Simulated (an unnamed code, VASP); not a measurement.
## GaP in two plane-wave programs

One calculation is typed for both programs; each brings its own data sets. How far apart do they land? The cell is taken from a series of runs on this material, whose earlier steps may have relaxed, scaled, displaced or heated it; both programs get it as it stands.

Program: the unnamed code. Level of theory: plane waves, with VASP 6.6.1 beside it; PBE. Results are calculated unless marked as measured.

## 1. The structure

Symmetry: R3m, No. 160, trigonal system. The conventional cell has a = 3.816 Å, b = 3.816 Å, c = 9.621 Å, α = 90.00°, β = 90.00°, γ = 120.00°. P has 4 Ga at 2.35 to 2.38 Å nearest. Ga has 4 P at 2.35 to 2.38 Å nearest. Farther neighbours are not listed.

## 2. The unnamed code: zone-centre phonons, PBE, pair 1

The unnamed code runs on its PAW soft_1 files.

Second derivatives magnify differences that forces hide, and they need a tight electronic threshold.

input.yaml reads:

```yaml
crystal:
  lattice:
    - [0.0526985998, 2.7508933329, 2.7508933329]
    - [2.7508933329, 0.0526985998, 2.7508933329]
    - [2.7508933329, 2.7508933329, 0.0526985998]
  atoms:
    - { symbol: P, position: [0.7513197632, 0.7513197632, 0.7513197632] }
    - { symbol: Ga, position: [-0.0013197632, -0.0013197632, -0.0013197632] }
kpoints:
  mp_grid: { grid: [12, 12, 12] }
hamiltonian:
  xc: pbe
  pseudopotentials: { kind: paw, paw: { folder: soft_1 } }
scf:
  occupations: { method: fixed }
output:
  eigenvalues: true
phonons:
  method: dfpt
  dielectric: true
  rigid_motions: translations
```

Command:

```console
$ dft run input.yaml --threads 4 --pin off --max-ram 10240MiB --backend cpu --events-out ev --progress --plain --runs-dir out
```

Numbers of over 12 decimals in the logs are rounded to 6 here.

What it wrote:

```text
Engine: dft, aarch64-unknown-linux-gnu
Pseudopotentials: kind: paw
Pseudopotential: P, paw, valence charge 5, recommended cutoff 420 eV (normal), soft_1/P.paw
Pseudopotential: Ga, paw, valence charge 13, recommended cutoff 420 eV (normal), soft_1/Ga.paw
Functional definition: PBE
  parameter kappa = 0.804
  parameter beta = 0.066725
  exchange = pbe_x(kappa = kappa, mu = beta*pi^2/3)
  correlation = pbe_c(beta = beta)
Crystal: 2 atoms, lattice volume = 40.438 Å³
Basis set: ecut = 420 eV, 779 PW (Γ), exchange–correlation on 54×54×54 points (8 copies of the dense FFT grid, shifted against one another)
Bands: 13, of which v1, the nominal top of the filled ones, is band 9 counted from 1 (8 counted from 0)
Symmetry: 6 space group operations
k-points: 476 of 1728 (irreducible under 2 space group operations, time reversal used)
Non-local potential: P, projectors of the file, l = 0: 2, l = 1: 2, l = 2: 1
Non-local potential: Ga, projectors of the file, l = 0: 2, l = 1: 2, l = 2: 3, l = 3: 1
PAW form: soft (Blöchl's): semilocal exchange-correlation on the pseudo side does not see the compensation charge
PAW one-centre angular grid: P, 110 points (default); XC on 64 Gauss nodes
PAW one-centre angular grid: Ga, 590 points (default); XC on 64 Gauss nodes
Initial density: superposition of atomic densities (chi_scale 0.1, normalization cell, long waves kept (reshape's long-wave potential 0.00 eV rms))
Initial wavefunctions: pseudopotential atomic-orbital guess
Functional: x = pbe(κ = 0.804, μ = 0.219515), c = pbe(β = 0.066725)
SCF iter   1: F=—  HF=-4539.694166 eV  |F-HF|=—  |Δ(HF+E_count)|=         —  Δρ=4.64e-2  dr2=7.04e-1  ethr=3.10e-3  ⟨swp⟩=5.0  Hψ=33372  notcnv=0  defer=926
preconditioner: auto → none  [insulator: Δε(μ)=1.783 eV  Ē_g=15.340 eV  n_scr=14 (ndim 8)  ℏωp=24.8 eV  f_vac=0.000  ε∞_Penn≈3.6]
SCF iter   2: F=—  HF=-4539.551774 eV  |F-HF|=—  |Δ(HF+E_count)|=   1.42e-1  Δρ=2.16e-2  dr2=1.02e-1  ethr=3.10e-3  ⟨swp⟩=2.1  Hψ=11579  notcnv=0  defer=884
SCF iter   3: F=—  HF=-4539.548500 eV  |F-HF|=—  |Δ(HF+E_count)|=   3.27e-3  Δρ=5.65e-3  dr2=1.22e-2  ethr=5.66e-4  ⟨swp⟩=3.0  Hψ=11440  notcnv=0  defer=936
SCF iter   4: F=—  HF=-4539.545393 eV  |F-HF|=—  |Δ(HF+E_count)|=   3.11e-3  Δρ=2.23e-3  dr2=8.20e-4  ethr=6.79e-5  ⟨swp⟩=2.4  Hψ=11651  notcnv=0  defer=943
SCF iter   5: F=—  HF=-4539.544981 eV  |F-HF|=—  |Δ(HF+E_count)|=   4.12e-4  Δρ=4.50e-4  dr2=3.32e-5  ethr=4.56e-6  ⟨swp⟩=2.0  Hψ=11429  notcnv=0  defer=947
SCF iter   6: F=—  HF=-4539.545000 eV  |F-HF|=—  |Δ(HF+E_count)|=   1.89e-5  Δρ=4.06e-5  dr2=3.97e-7  ethr=1.84e-7  ⟨swp⟩=2.4  Hψ=9206  notcnv=0  defer=412
SCF iter   7: F=—  HF=-4539.545000 eV  |F-HF|=—  |Δ(HF+E_count)|=   4.19e-7  Δρ=7.63e-6  dr2=2.07e-8  ethr=2.20e-9  ⟨swp⟩=2.0  Hψ=10472  notcnv=0  defer=9
SCF iter   8: F=—  HF=-4539.545000 eV  |F-HF|=—  |Δ(HF+E_count)|=   2.11e-8  Δρ=1.88e-6  dr2=1.21e-9  ethr=1.15e-10  ⟨swp⟩=2.0  Hψ=8190  notcnv=0  defer=9
SCF iter   9: F=-4539.545000 eV  HF=-4539.545000 eV  |F-HF|=0.00e0  |Δ(HF+E_count)|=   3.00e-9  Δρ=2.15e-7  dr2=1.31e-11  ethr=1.00e-12  ⟨swp⟩=10.0  Hψ=45757  notcnv=0
SCF 1 converged in 9 iterations: F = -4539.545000 eV  dr2 = 1.31e-11
  greatest PAW one-centre occupation: 0.994 electrons in one spin orbital (limit 2), on the Ga atom at site 1 (counted from 0), in its partial waves of l = 2
NSCF: frozen V_eff on 5 k-points
DFPT response loops at Γ: preconditioner auto → none (the input reference at scf.mixing.eps_inf says where Resta's filter doesn't serve); β = 0.50; Broyden in place of MSR1
── the response to a field inside a basis, on 12×12×12 k-points: an SCF that follows is theirs, and a resumed run solves both again ──
Bands: 10, of which v1, the nominal top of the filled ones, is band 9 counted from 1 (8 counted from 0)
k-points: 182 of 1728 (time reversal used)
Initial density: handed on by an earlier stage of this run
Initial wavefunctions: pseudopotential atomic-orbital guess (no wavefunctions were taken with the density)
Eigensolver: Dense (182 Hₖ)
SCF iter   1: F=—  HF=-4539.544262 eV  |F-HF|=—  |Δ(HF+E_count)|=         —  Δρ=2.13e-4  dr2=6.98e-6  ethr=1.00e-1
preconditioner: auto → none  [insulator: Δε(μ)=1.594 eV  Ē_g=13.166 eV  n_scr=14 (ndim 8)  ℏωp=24.8 eV  f_vac=0.008  ε∞_Penn≈4.5]
SCF iter   2: F=—  HF=-4539.544261 eV  |F-HF|=—  |Δ(HF+E_count)|=   6.20e-7  Δρ=1.63e-4  dr2=4.34e-6  ethr=3.88e-8
SCF iter   3: F=—  HF=-4539.544263 eV  |F-HF|=—  |Δ(HF+E_count)|=   1.31e-6  Δρ=4.07e-5  dr2=6.74e-7  ethr=2.41e-8
SCF iter   4: F=-4539.544262 eV  HF=-4539.544262 eV  |F-HF|=5.98e-9  |Δ(HF+E_count)|=   8.28e-7  Δρ=6.03e-6  dr2=1.05e-8  ethr=3.74e-9
SCF 1 converged in 4 iterations: F = -4539.544262 eV  dr2 = 1.05e-8
DFPT response loops at Γ: mixed as the last ones told, above
WARN: field response: ε∞ stands inside a basis, on 12×12×12 points; the force constants stand on the 12×12×12 k-mesh, whose period is 12.94 times the interband length at k = (0.0000, 0.0000, 0.0000), direct gap 1.708 eV, under 14: take them and everything formed from them as unconverged, and compare with a denser kpoints.mp_grid
SCF converged after 9 iterations
Free energy (F): -4539.545000 eV
Harris-Foulkes:  -4539.545000 eV  (|F-HF|=0.00e0)
Internal energy: -4539.545000 eV  (E = F + TS)
E sigma→0 (E₀):  -4539.545000 eV
Fermi energy:    7.164367 eV
--- Per-component energies (eV) ---
  E_band       = -58.235898
  E_kinetic    = 180.879230
  E_local      = -1675.112774  (includes V_loc(G=0)·N_el)
  E_nonlocal   = -60.094786
  E_hartree    = 1014.505025
  E_xc         = -136.391926
  E_vxc        = -117.227971  (∫ρ·V_xc dr)
  E_paw        = -2550.224239  (= ΣΔE_a)
  E_vpaw       = -415.689543  (= ΣTr[D̂ρ^β])
  E_aug_tail   = -0.000210  (compensation charges beyond the density's cutoff)
  E_ewald      = -1313.105321
  E_smearing   = -0.000000  (= −TS)
  E_closure    = 0.000000  (closes the sum)
  Σ components = -4539.545000   (vs F -4539.545000, Δ=0.00e0)
--- Band table (eV; the first three rows and the last of 476) ---
  k-point 0: bands = [... 5 lower, -5.4137, 6.9258, 7.1644, 7.1644, 8.8726, 10.8076, 11.0879, 11.0879]
  k-point 1: bands = [... 5 lower, -5.3214, 6.2387, 6.8500, 7.0477, 9.3193, 11.0113, 11.2579, 11.2744]
  k-point 2: bands = [... 5 lower, -5.0507, 4.7606, 6.5860, 6.7727, 9.4116, 11.3640, 11.6279, 12.2171]
  k-point 475: bands = [... 5 lower, -3.4694, 0.3914, 6.1114, 6.1114, 9.0566, 11.9455, 11.9455, 15.4876]
--- Phonons (Γ-DFPT): 2 representative perturbations + reference, on 476 of 1728 k-points (Σ response iterations 6) ---
  k mesh reduced under 2 symmetry operations, with k and −k counted as one. Each operation leaves every solved perturbation unchanged. A smaller set is not considered because the run solves the response to a homogeneous field
  ASR residual: 1.585e-4 → 0.000e0 eV/Å²; symmetrization residual: 7.021e-7 eV/Å²
  ASR residual per site (eV/Å²): 1.01e-4 1.58e-4
  Γ frequencies (cm⁻¹): 0.00 0.00 0.00 351.68 360.89 360.89
  ε∞ (high-frequency dielectric tensor):
       10.398885     0.145897     0.145897
        0.145897    10.398885     0.145897
        0.145897     0.145897    10.398885
  ε⁰ (static dielectric tensor: ions relaxed, cell fixed):
       12.448489     0.249898     0.249898
        0.249898    12.448489     0.249898
        0.249898     0.249898    12.448489
  ε⁰ − ε∞ (ionic part):
        2.049605     0.104001     0.104001
        0.104001     2.049605     0.104001
        0.104001     0.104001     2.049605
  softest optical mode at Γ: 351.68 cm⁻¹; the repairs (sum rule, projections) moved no ω² at Γ by more than (1.10 cm⁻¹)²
  Born effective charges Z* (e; rows j = field, columns β = displacement):
    site 0:
        -2.14834   -0.03502   -0.03502
        -0.03502   -2.14834   -0.03502
        -0.03502   -0.03502   -2.14834
    site 1:
         2.14834    0.03502    0.03502
         0.03502    2.14834    0.03502
         0.03502    0.03502    2.14834
  Z* charge neutrality: 4.690e-3 e pre-enforcement
  solved inside a basis spanned on kpoints, on 12×12×12 k-points, its susceptibility summed on 16×16×16: ε∞ is read to err by 4.8e-2, Z* by 2.2e-2 e (field_mesh: kpoints solves on kpoints); Z* is corrected for what the basis lacks
  optical modes at Γ without the LO–TO term, one row a degenerate level:
      ω (cm⁻¹)  modes    IR ((D/Å)²/amu)
        351.68      1             5.2939
        360.89      2             9.6088
  optical modes at Γ + LO–TO along q̂ = [1.0000, 0.0000, 0.0000]:
      ω (cm⁻¹)  modes    IR ((D/Å)²/amu)
        354.47      1             5.1711
        360.89      1             4.8044
        391.75      1             4.9272
  optical modes at Γ + LO–TO along q̂ = [0.0000, 1.0000, 0.0000]:
      ω (cm⁻¹)  modes    IR ((D/Å)²/amu)
        354.47      1             5.1711
        360.89      1             4.8044
        391.75      1             4.9272
  optical modes at Γ + LO–TO along q̂ = [0.0000, 0.0000, 1.0000]:
      ω (cm⁻¹)  modes    IR ((D/Å)²/amu)
        354.47      1             5.1711
        360.89      1             4.8044
        391.75      1             4.9272
```

It took 48 s on 4 threads of Arm Neoverse V1, shared host; peak memory 1.1 GiB.

(Continued in part 2 of 3.)

[Lines on the potential files, build, host, timing and source positions are cut from VASP's logs without a mark.]

[Logs are printed without paths, hosts, clocks, repeated set-up lines and the standing remarks that a program may print on its own settings, such as how far it seeks lower states.]

[Hosts, paths, dates, database ids (printed as entryN), source tags and the programs' standing remarks are cut or masked in the printed files.]

[VASP runs that did not converge can be left out without a line of their own.]
